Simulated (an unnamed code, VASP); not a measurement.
# Ge2Sb2Te5: VASP beside the unnamed code

Aim: how closely do two programs agree when they are given the same cell, functional and k mesh?

Method: plane waves, with VASP 6.6.1 beside it; band structure at PBEsol, band structure at r2SCAN and band structure at BLYP, in the unnamed code.

**1. The structure**

The structure is trigonal, space group P-3m1 (No. 164). The conventional cell has a = 4.294 Å, b = 4.294 Å, c = 17.101 Å, α = 90.00°, β = 90.00°, γ = 120.00°. Nearest to Ge lie 6 Te at 3.00 to 3.04 Å. Nearest to Sb lie 6 Te at 3.01 to 3.20 Å. Nearest to Te lie 6 Ge at 3.04 Å. Te has 3 Ge at 3.00 Å and 3 Sb at 3.20 Å nearest. Te has 3 Sb at 3.01 Å nearest. Farther neighbours and most contacts between anions are not listed.

As a file:

```
Ge Sb Te
1.0
     4.29406    0.00000    0.00000
    -2.14703    3.71877    0.00000
     0.00000    0.00000   17.10135
Ge Sb Te
2 2 5
Direct
  0.33333 0.66667 0.89711
  0.66667 0.33333 0.10290
  0.00000 0.00000 0.67993
  0.00000 0.00000 0.32007
  0.00000 0.00000 0.00000
  0.66667 0.33333 0.79846
  0.33333 0.66667 0.20154
  0.33333 0.66667 0.58011
  0.66667 0.33333 0.41989
```

**2. VASP: band structure, PBEsol**

Levels along a path test the potential and the projectors away from the mesh points.

Lines of VASP's logs that name or quote its potential files are left out.

The input, INCAR:

```
SYSTEM = Ge2Sb2Te5
PREC = Accurate
ENCUT = 410
EDIFF = 1E-06
NELM = 100
ISMEAR = 0
SIGMA = 0.02
LREAL = .FALSE.
ALGO = Normal
GGA = PS
NBANDS = 56
LORBIT = 11
LWAVE = .FALSE.
LCHARG = .FALSE.
KPAR = 2
NCORE = 4
```

The input, POSCAR:

```
Ge2Sb2Te5
1.0
    4.2940644248      0.0000000000      0.0000000000
   -2.1470322124      3.7187688774      0.0000000000
    0.0000000000      0.0000000000     17.1013460000
Ge Sb Te
2 2 5
Direct
    0.3333333300      0.6666666700      0.8971050000
    0.6666666700      0.3333333300      0.1028950000
    0.0000000000      0.0000000000      0.6799320000
    0.0000000000      0.0000000000      0.3200680000
    0.0000000000      0.0000000000      0.0000000000
    0.6666666700      0.3333333300      0.7984580000
    0.3333333300      0.6666666700      0.2015420000
    0.3333333300      0.6666666700      0.5801080000
    0.6666666700      0.3333333300      0.4198920000
```

The input, KPOINTS:

```
Automatic mesh
0
Gamma
4 4 1
0 0 0
```

The input, KPOINTS_OPT:

```
Line mode
12
Line-mode
Reciprocal
  0.00000000   0.00000000   0.00000000 GAMMA
  0.50000000   0.00000000   0.00000000 M

  0.50000000   0.00000000   0.00000000 M
  0.33333333   0.33333333   0.00000000 K

  0.33333333   0.33333333   0.00000000 K
  0.00000000   0.00000000   0.00000000 GAMMA

  0.00000000   0.00000000   0.00000000 GAMMA
  0.00000000   0.00000000   0.50000000 A

  0.00000000   0.00000000   0.50000000 A
  0.50000000   0.00000000   0.50000000 L

  0.50000000   0.00000000   0.50000000 L
  0.33333333   0.33333333   0.50000000 H

  0.33333333   0.33333333   0.50000000 H
  0.00000000   0.00000000   0.50000000 A

  0.50000000   0.00000000   0.50000000 L
  0.50000000   0.00000000   0.00000000 M

  0.33333333   0.33333333   0.00000000 K
  0.33333333   0.33333333   0.50000000 H
```

Potentials, in the order of the species: Ge_d, Sb and Te (PBE family, release 64).

Launch:

```
> mpirun -np 8 vasp_std
```

Numbers of over 12 decimals in the logs are rounded to 6 here.

What it wrote:

```text
[banner, memory and clock lines left out]
running    8 mpi-ranks, on    1 nodes
 distrk:  each k-point on    4 cores,    2 groups
 distr:  one band on    4 cores,    1 groups

 POSCAR found type information on POSCAR GeSbTe
 POSCAR found :  3 types and       9 ions
|                                                                             |
|               ----> ADVICE to this user running VASP <----                  |
|                                                                             |
|     You enforced a specific xc type in the INCAR file but a different       |
|     [... a line on the potential file left out ...]
|     I HOPE YOU KNOW WHAT YOU ARE DOING!                                     |
|                                                                             |

 LDA part: xc-table for (Slater+PW92), standard interpolation
 POSCAR, INCAR and KPOINTS ok, starting setup
 FFT: planning ... GRIDC
 FFT: planning ... GRID_SOFT
 FFT: planning ... GRID
 WAVECAR not read
 entering main loop
       N       E                     dE             d eps       ncg     rms          rms(c)
DAV:   1     0.523354225332E+03    0.52335E+03   -0.22964E+04   592   0.141E+03
DAV:   2     0.498687295363E+02   -0.47349E+03   -0.44275E+03   472   0.487E+02
DAV:   3    -0.327196135847E+02   -0.82588E+02   -0.80467E+02   536   0.115E+02
DAV:   4    -0.377103577094E+02   -0.49907E+01   -0.49622E+01   520   0.353E+01
DAV:   5    -0.378613346102E+02   -0.15098E+00   -0.15093E+00   568   0.642E+00    0.111E+01
DAV:   6    -0.376470906603E+02    0.21424E+00   -0.63016E-01   544   0.339E+00    0.691E+00
DAV:   7    -0.378311979236E+02   -0.18411E+00   -0.11690E+00   536   0.415E+00    0.302E+00
DAV:   8    -0.376232462878E+02    0.20795E+00   -0.94489E-01   528   0.325E+00    0.705E-01
DAV:   9    -0.376200015145E+02    0.32448E-02   -0.78122E-02   512   0.102E+00    0.561E-01
DAV:  10    -0.376206294532E+02   -0.62794E-03   -0.87888E-03   568   0.272E-01    0.473E-01
DAV:  11    -0.376205334565E+02    0.95997E-04   -0.26391E-04   568   0.699E-02    0.446E-01
DAV:  12    -0.376204570601E+02    0.76396E-04   -0.15145E-04   504   0.469E-02    0.349E-01
DAV:  13    -0.376202987081E+02    0.15835E-03   -0.31830E-04   536   0.766E-02    0.273E-01
DAV:  14    -0.376202970962E+02    0.16119E-05   -0.94852E-05   536   0.265E-02    0.216E-01
DAV:  15    -0.376202904459E+02    0.66504E-05   -0.26589E-06   440   0.610E-03    0.182E-01
DAV:  16    -0.376202680622E+02    0.22384E-04   -0.11554E-05   448   0.896E-03    0.108E-01
DAV:  17    -0.376202548982E+02    0.13164E-04   -0.11114E-05   488   0.928E-03    0.493E-02
DAV:  18    -0.376202501772E+02    0.47209E-05   -0.38525E-06   488   0.663E-03    0.302E-02
DAV:  19    -0.376202484555E+02    0.17217E-05   -0.33260E-06   480   0.746E-03    0.280E-02
DAV:  20    -0.376202486314E+02   -0.17588E-06   -0.27119E-06   480   0.455E-03
   1 F= -.37620249E+02 E0= -.37620249E+02  d E =-.688353E-17
 Start KPOINTS_OPT (optional k-point list driver)
k-point batch [1-4\108]
       N       E                     dE             ncg
DAV:   1     0.995151853533E+03    0.49576E+03      584
DAV:   2    -0.909919986981E+03   -0.19051E+04      480
DAV:   3    -0.125726278190E+04   -0.34734E+03      528
DAV:   4    -0.127883884098E+04   -0.21576E+02      536
DAV:   5    -0.127946651506E+04   -0.62767E+00      568
DAV:   6    -0.127949468072E+04   -0.28166E-01      584
DAV:   7    -0.127949570580E+04   -0.10251E-02      624
DAV:   8    -0.127949572919E+04   -0.23391E-04      560
DAV:   9    -0.127949573010E+04   -0.91258E-06      408
[...]
k-point batch [105-108\108]
       N       E                     dE             ncg
DAV:   1     0.769192023131E+03   -0.66363E+04      584
DAV:   2    -0.112007344667E+04   -0.18893E+04      496
DAV:   3    -0.144308065749E+04   -0.32301E+03      544
DAV:   4    -0.146170562985E+04   -0.18625E+02      520
DAV:   5    -0.146228121178E+04   -0.57558E+00      512
DAV:   6    -0.146230921297E+04   -0.28001E-01      584
DAV:   7    -0.146231063824E+04   -0.14253E-02      600
DAV:   8    -0.146231065210E+04   -0.13864E-04      576
DAV:   9    -0.146231065250E+04   -0.39948E-06      344
```

Parts of OUTCAR (step 2):

```text
ion  position               nearest neighbor table
   1  0.333  0.667  0.897-   6 3.00   6 3.00   6 3.00   5 3.04   5 3.04   5 3.04
   2  0.667  0.333  0.103-   7 3.00   7 3.00   7 3.00   5 3.04   5 3.04   5 3.04
   3  0.000  0.000  0.680-   8 3.01   8 3.01   8 3.01   6 3.20   6 3.20   6 3.20
   4  0.000  0.000  0.320-   9 3.01   9 3.01   9 3.01   7 3.20   7 3.20   7 3.20
   5  0.000  0.000  0.000-   1 3.04   2 3.04   2 3.04   1 3.04   2 3.04   1 3.04
   6  0.667  0.333  0.798-   1 3.00   1 3.00   1 3.00   3 3.20   3 3.20   3 3.20
   7  0.333  0.667  0.202-   2 3.00   2 3.00   2 3.00   4 3.20   4 3.20   4 3.20
   8  0.333  0.667  0.580-   3 3.01   3 3.01   3 3.01
   9  0.667  0.333  0.420-   4 3.01   4 3.01   4 3.01

  LATTYP: Found a hexagonal cell.
 ALAT       =     4.2940644248
 C/A-ratio  =     3.9825545936

 Subroutine GETGRP returns: Found 12 space group operations
 (whereof 12 operations were pure point group operations)

The static configuration has the point symmetry D_3d.

 Found      4 irreducible k-points:

   k-points           NKPTS =      4   k-points in BZ     NKDIM =      4   number of bands    NBANDS=     56

   dimension x,y,z NGX =    28 NGY =   28 NGZ =  120
   dimension x,y,z NGXF=    56 NGYF=   56 NGZF=  240

   ENCUT  =  410.0 eV  30.13 Ry    5.49 a.u.   7.09  7.09 28.23*2*pi/ulx,y,z

   NELECT =      68.0000    total number of electrons

 k-points in reciprocal lattice and weights: Automatic mesh
   0.00000000  0.00000000  0.00000000       0.062
   0.25000000 -0.00000000  0.00000000       0.375
   0.50000000 -0.00000000  0.00000000       0.188
   0.25000000  0.25000000  0.00000000       0.375

 average (electrostatic) potential at core
       1 -73.2573       2 -73.2573       3 -87.1969       4 -87.1969       5 -88.1712
       6 -88.2798       7 -88.2798       8 -88.5000       9 -88.5000

 E-fermi :   6.2306

 k-point     1 :       0.0000    0.0000    0.0000
  band No.  band energies     occupation
    ...
     30       4.8161      2.00000
     31       4.8161      2.00000
     32       4.9050      2.00000
     33       5.2282      2.00000
     34       6.0773      2.00000
     35       6.3456      0.00000
     36       6.3456      0.00000
     37       6.3485      0.00000
     38       6.9960      0.00000
     39       6.9960      0.00000
    ...

 k-point     2 :       0.2500   -0.0000    0.0000
  band No.  band energies     occupation
    ...
     30       4.2985      2.00000
     31       4.5231      2.00000
     32       4.9062      2.00000
     33       5.3926      2.00000
     34       5.5592      2.00000
     35       6.7815      0.00000
     36       6.8482      0.00000
     37       7.0271      0.00000
     38       7.6410      0.00000
     39       7.6636      0.00000
    ...

 k-point     3 :       0.5000   -0.0000    0.0000
  band No.  band energies     occupation
    ...
     30       4.0404      2.00000
     31       4.4451      2.00000
     32       4.5500      2.00000
     33       4.7642      2.00000
     34       5.2338      2.00000
     35       6.5085      0.00000
     36       7.0039      0.00000
     37       7.0994      0.00000
     38       7.3192      0.00000
     39       7.3470      0.00000
    ...

  Total       -3.9670229     -3.9670229     -4.8525310      0.0000000      0.0000000      0.0000000
  in kB      -23.2743336    -23.2743336    -28.4695671      0.0000000      0.0000000      0.0000000
  external PRESSURE =     -25.0060781 kB  Pullay stress =       0.0000000 kB

  energy-cutoff  :      410.00
  volume of cell :      273.09
      direct lattice vectors                 reciprocal lattice vectors
     4.294064425  0.000000000  0.000000000     0.232879599  0.134453099  0.000000000
    -2.147032212  3.718768877  0.000000000     0.000000000  0.268906198  0.000000000
     0.000000000  0.000000000 17.101346000     0.000000000  0.000000000  0.058474929

 POSITION                                       TOTAL-FORCE (eV/Angst)
 -----------------------------------------------------------------------------------
     -0.00000      2.47918     15.34170        -0.000000      0.000000      0.023825
      2.14703      1.23959      1.75964        -0.000000     -0.000000     -0.023825
      0.00000      0.00000     11.62775        -0.000000      0.000000     -0.036218
      0.00000      0.00000      5.47359        -0.000000     -0.000000      0.036218
      0.00000      0.00000      0.00000        -0.000000     -0.000000      0.000000
      2.14703      1.23959     13.65471         0.000000     -0.000000      0.108359
     -0.00000      2.47918      3.44664        -0.000000      0.000000     -0.108359
     -0.00000      2.47918      9.92063         0.000000      0.000000      0.226175
      2.14703      1.23959      7.18072        -0.000000     -0.000000     -0.226175
 -----------------------------------------------------------------------------------
    total drift:                                0.000000      0.000000      0.000000

  FREE ENERGIE OF THE ION-ELECTRON SYSTEM (eV)
  ---------------------------------------------------
  free  energy   TOTEN  =       -37.6202486314 eV

  energy  without entropy=      -37.6202486314  energy(sigma->0) =      -37.62024863

 total charge
# of ion       s       p       d       tot
------------------------------------------
    1        1.328   0.740  10.009  12.076
    2        1.328   0.740  10.009  12.076
    3        1.290   0.965   0.047   2.302
    4        1.290   0.965   0.047   2.302
    5        1.384   1.918   0.030   3.333
    6        1.390   1.918   0.032   3.340
    7        1.390   1.918   0.032   3.340
    8        1.413   1.875   0.029   3.317
    9        1.413   1.875   0.029   3.317
--------------------------------------------------
tot         12.228  12.913  20.263  45.404

[... 1 further part left out ...]
```

At this level the cell is under a tension of 2.5 GPa, so at these settings it is away from equilibrium.

**3. The unnamed code: band structure, PBEsol**

The unnamed code runs on its default PAW (the set named soft_2) files.

The same cell, functional, mesh and smearing now go to the unnamed code, which takes its cutoff from its data sets.

The input, input.yaml:

```yaml
crystal:
  lattice:
    - [4.2940644248, 0.0, 0.0]
    - [-2.1470322124, 3.7187688774, 0.0]
    - [0.0, 0.0, 17.101346]
  atoms:
    - { symbol: Ge, position: [0.33333333, 0.66666667, 0.897105] }
    - { symbol: Ge, position: [0.66666667, 0.33333333, 0.102895] }
    - { symbol: Sb, position: [0.0, 0.0, 0.679932] }
    - { symbol: Sb, position: [0.0, 0.0, 0.320068] }
    - { symbol: Te, position: [0.0, 0.0, 0.0] }
    - { symbol: Te, position: [0.66666667, 0.33333333, 0.798458] }
    - { symbol: Te, position: [0.33333333, 0.66666667, 0.201542] }
    - { symbol: Te, position: [0.33333333, 0.66666667, 0.580108] }
    - { symbol: Te, position: [0.66666667, 0.33333333, 0.419892] }
hamiltonian:
  xc: pbesol
  pseudopotentials: { kind: paw }
kpoints:
  mp_grid: { grid: [4, 4, 1] }
  band_path:
    path:
      - [0.0, 0.0, 0.0]
      - [0.13636, 0.0, 0.0]
      - [0.31818, 0.0, 0.0]
      - [0.5, 0.0, 0.0]
      - [0.4697, 0.06061, 0.0]
      - [0.40909, 0.18182, 0.0]
      - [0.34848, 0.30303, 0.0]
      - [0.30303, 0.30303, 0.0]
      - [0.18182, 0.18182, 0.0]
      - [0.06061, 0.06061, 0.0]
      - [0.0, 0.0, 0.0]
      - [0.0, 0.0, 0.18182]
      - [0.0, 0.0, 0.36364]
      - [0.0, 0.0, 0.5]
      - [0.13636, 0.0, 0.5]
      - [0.31818, 0.0, 0.5]
      - [0.5, 0.0, 0.5]
      - [0.4697, 0.06061, 0.5]
      - [0.40909, 0.18182, 0.5]
      - [0.34848, 0.30303, 0.5]
      - [0.30303, 0.30303, 0.5]
      - [0.18182, 0.18182, 0.5]
      - [0.06061, 0.06061, 0.5]
      - [0.5, 0.0, 0.5]
      - [0.5, 0.0, 0.31818]
      - [0.5, 0.0, 0.13636]
      - [0.5, 0.0, 0.0]
      - [0.33333, 0.33333, 0.13636]
      - [0.33333, 0.33333, 0.31818]
      - [0.33333, 0.33333, 0.5]
    npoints: 1
scf:
  occupations: { method: gaussian, width: 0.02 }
  n_extra_bands: 10
output:
  forces: true
  stress: true
  eigenvalues: true
```

Launch:

```
> dft run input.yaml --threads 4 --pin off --max-ram 9216MiB --backend cpu --events-out ev --progress --plain --runs-dir out
```

What it wrote:

```text
scf.n_extra_bands = 10 over 69 filled bands (N_el = 138.0): the run solves 79 bands
Engine: dft, aarch64-unknown-linux-gnu
Pseudopotentials: kind: paw
Pseudopotential: Ge, paw, valence charge 14, recommended cutoff 420 eV (normal), Ge.paw
Pseudopotential: Sb, paw, valence charge 15, recommended cutoff 420 eV (normal), Sb.paw
Pseudopotential: Te, paw, valence charge 16, recommended cutoff 420 eV (normal), Te.paw
Functional definition: PBEsol
  exchange = pbesol_x
  correlation = pbesol_c
Crystal: 9 atoms, lattice volume = 273.085 Å³
Basis set: ecut = 420 eV, 5295 PW (Γ), exchange–correlation on 60×60×240 points (8 copies of the dense FFT grid, shifted against one another)
Bands: 79, of which v1, the nominal top of the filled ones, is band 69 counted from 1 (68 counted from 0)
Symmetry: 12 space group operations
Space group: P-3m1 (ITA 164), of the structure as read, at distance tolerance 6.5e-5 Å
k-points: 4 of 16
Non-local potential: Ge, projectors of the file, l = 0: 2, l = 1: 2, l = 2: 3, l = 3: 1
Non-local potential: Sb, projectors of the file, l = 0: 2, l = 1: 2, l = 2: 2, l = 3: 2
Non-local potential: Te, projectors of the file, l = 0: 2, l = 1: 2, l = 2: 2, l = 3: 2
PAW form: soft (Blöchl's): semilocal exchange-correlation on the pseudo side does not see the compensation charge
PAW frozen core: Ge, regenerated for the run's functional, and the local potential with it (the file was generated under x = pbe(κ = 0.804, μ = 0.219515), c = pbe(β = 0.066725))
PAW frozen core: Sb, regenerated for the run's functional, and the local potential with it (the file was generated under x = pbe(κ = 0.804, μ = 0.219515), c = pbe(β = 0.066725))
PAW frozen core: Te, regenerated for the run's functional, and the local potential with it (the file was generated under x = pbe(κ = 0.804, μ = 0.219515), c = pbe(β = 0.066725))
PAW one-centre angular grid: Ge, 590 points (default); XC on 64 Gauss nodes
PAW one-centre angular grid: Sb, 590 points (default); XC on 64 Gauss nodes
PAW one-centre angular grid: Te, 590 points (default); XC on 64 Gauss nodes
Initial density: superposition of atomic densities (neutral atoms: chi_scale 0, normalization atom), corrected by the library's trained network
Initial wavefunctions: pseudopotential atomic-orbital guess
Functional: x = pbesol(κ = 0.804, μ = 0.123457), c = pbesol(β = 0.046)
SCF iter   1: F=—  HF=-55831.741198 eV  |F-HF|=—  |Δ(HF+E_count)|=         —  Δρ=2.28e-3  dr2=7.95e-2  ethr=1.77e-3  ⟨swp⟩=7.0  Hψ=1183  notcnv=0
preconditioner: auto → Resta (q_TF=auto, 2.435 Å⁻¹)  ε∞=5.2  [insulator: Δε(μ)=0.241 eV  Ē_g=7.593 eV  σ=0.020 eV  W_gap=1.00  n_scr=66 (ndim 8)  ℏωp=15.6 eV  f_vac=0.012  D(μ)=0.00/eV (n_scr^D=0)  ε∞_Penn≈5.2]
SCF iter   2: F=—  HF=-55831.732949 eV  |F-HF|=—  |Δ(HF+E_count)|=   8.25e-3  Δρ=1.67e-3  dr2=8.94e-2  ethr=5.76e-5  ⟨swp⟩=3.0  Hψ=479  notcnv=0  defer=11
SCF iter   3: F=—  HF=-55831.728535 eV  |F-HF|=—  |Δ(HF+E_count)|=   4.41e-3  Δρ=9.03e-4  dr2=7.83e-3  ethr=5.76e-5  ⟨swp⟩=2.5  Hψ=356  notcnv=0  defer=11
SCF iter   4: F=—  HF=-55831.728118 eV  |F-HF|=—  |Δ(HF+E_count)|=   4.17e-4  Δρ=2.90e-4  dr2=3.81e-4  ethr=5.68e-6  ⟨swp⟩=1.5  Hψ=320  notcnv=0  defer=11
SCF iter   5: F=—  HF=-55831.728127 eV  |F-HF|=—  |Δ(HF+E_count)|=   9.10e-6  Δρ=1.08e-4  dr2=5.69e-5  ethr=2.76e-7  ⟨swp⟩=2.0  Hψ=441  notcnv=0  defer=11
SCF iter   6: F=—  HF=-55831.728008 eV  |F-HF|=—  |Δ(HF+E_count)|=   1.19e-4  Δρ=3.34e-5  dr2=4.68e-6  ethr=4.12e-8  ⟨swp⟩=2.0  Hψ=447  notcnv=0  defer=11
SCF iter   7: F=—  HF=-55831.728009 eV  |F-HF|=—  |Δ(HF+E_count)|=   1.05e-6  Δρ=1.69e-5  dr2=7.91e-7  ethr=3.39e-9  ⟨swp⟩=2.0  Hψ=481  notcnv=0  defer=11
SCF iter   8: F=-55831.728009 eV  HF=-55831.728009 eV  |F-HF|=8.85e-9  |Δ(HF+E_count)|=   4.12e-7  Δρ=3.77e-6  dr2=6.05e-8  ethr=7.25e-11  ⟨swp⟩=9.0  Hψ=1598  notcnv=0
SCF 1 converged in 8 iterations: F = -55831.728009 eV  dr2 = 6.05e-8
  greatest PAW one-centre occupation: 0.998 electrons in one spin orbital (limit 2), on the Ge atom at site 1 (counted from 0), in its partial waves of l = 2
NSCF: frozen V_eff on 30 k-points
SCF converged after 8 iterations
Free energy (F): -55831.728009 eV
Harris-Foulkes:  -55831.728009 eV  (|F-HF|=8.85e-9)
Internal energy: -55831.728009 eV  (E = F + TS)
E sigma→0 (E₀):  -55831.728009 eV
Fermi energy:    9.170424 eV
--- Per-component energies (eV) ---
  E_band       = -1954.469656
  E_kinetic    = 1531.785044
  E_local      = -14592.115527  (includes V_loc(G=0)·N_el)
  E_nonlocal   = 16.740586
  E_hartree    = 7709.846340
  E_xc         = -1039.440504
  E_vxc        = -839.900739  (∫ρ·V_xc dr)
  E_paw        = -35867.283049  (= ΣΔE_a)
  E_vpaw       = -3490.668323  (= ΣTr[D̂ρ^β])
  E_aug_tail   = -0.000359  (compensation charges beyond the density's cutoff)
  E_ewald      = -13595.634202
  E_core_change = 4.373662  (= ΣΔE_core)
  E_smearing   = -0.000000  (= −TS)
  E_closure    = -0.000000  (closes the sum)
  Σ components = -55831.728009   (vs F -55831.728009, Δ=0.00e0)
--- Forces (eV/Å), atoms counted from 1 ---
  atom   1  Ge     0.00000000     0.00000000     0.02465908
  atom   2  Ge    -0.00000000    -0.00000000    -0.02465908
  atom   3  Sb    -0.00000000     0.00000000    -0.06146838
  atom   4  Sb     0.00000000    -0.00000000     0.06146838
  atom   5  Te     0.00000000     0.00000000     0.00000000
  atom   6  Te     0.00000000    -0.00000000     0.11210475
  atom   7  Te     0.00000000     0.00000000    -0.11210475
  atom   8  Te     0.00000000    -0.00000000     0.25263517
  atom   9  Te     0.00000000     0.00000000    -0.25263517
  max |Σ_I F_I| component: 5.55e-17 eV/Å
--- Stress (GPa, compression-positive) ---
       -2.312929       0.000000       0.000000
        0.000000      -2.312929      -0.000000
        0.000000      -0.000000      -2.840068
  P = ⅓ Tr σ = -2.4886 GPa (-24.886 kbar)
--- Band table (eV) ---
  k-point 0: bands = [... 65 lower, 7.7793, 7.8755, 8.1877, 9.0308, 9.3112, 9.3112, 9.3132, 9.9603, ... 6 higher]
  k-point 1: bands = [... 65 lower, 7.4852, 7.8685, 8.3514, 8.5214, 9.7451, 9.8130, 9.9901, 10.6125, ... 6 higher]
  k-point 2: bands = [... 65 lower, 7.4105, 7.5120, 7.7220, 8.1967, 9.4734, 9.9737, 10.0636, 10.2845, ... 6 higher]
  k-point 3: bands = [... 65 lower, 7.0960, 7.4869, 7.7987, 8.4746, 9.8691, 10.5481, 10.5637, 10.6080, ... 6 higher]
```

Run time: 4.8 s. Hardware: 4 threads of Arm Neoverse V2, shared host; peak memory 0.91 GiB; 18 s of CPU time.

[end of part 1 of 3]

[Lines on the potential files, build, host, timing and source positions are cut from VASP's logs without a mark.]

[Logs are printed without paths, hosts, clocks, repeated set-up lines and the standing remarks that a program may print on its own settings, such as how far it seeks lower states.]

[Hosts, paths, dates, database ids (printed as entryN), source tags and the programs' standing remarks are cut or masked in the printed files.]
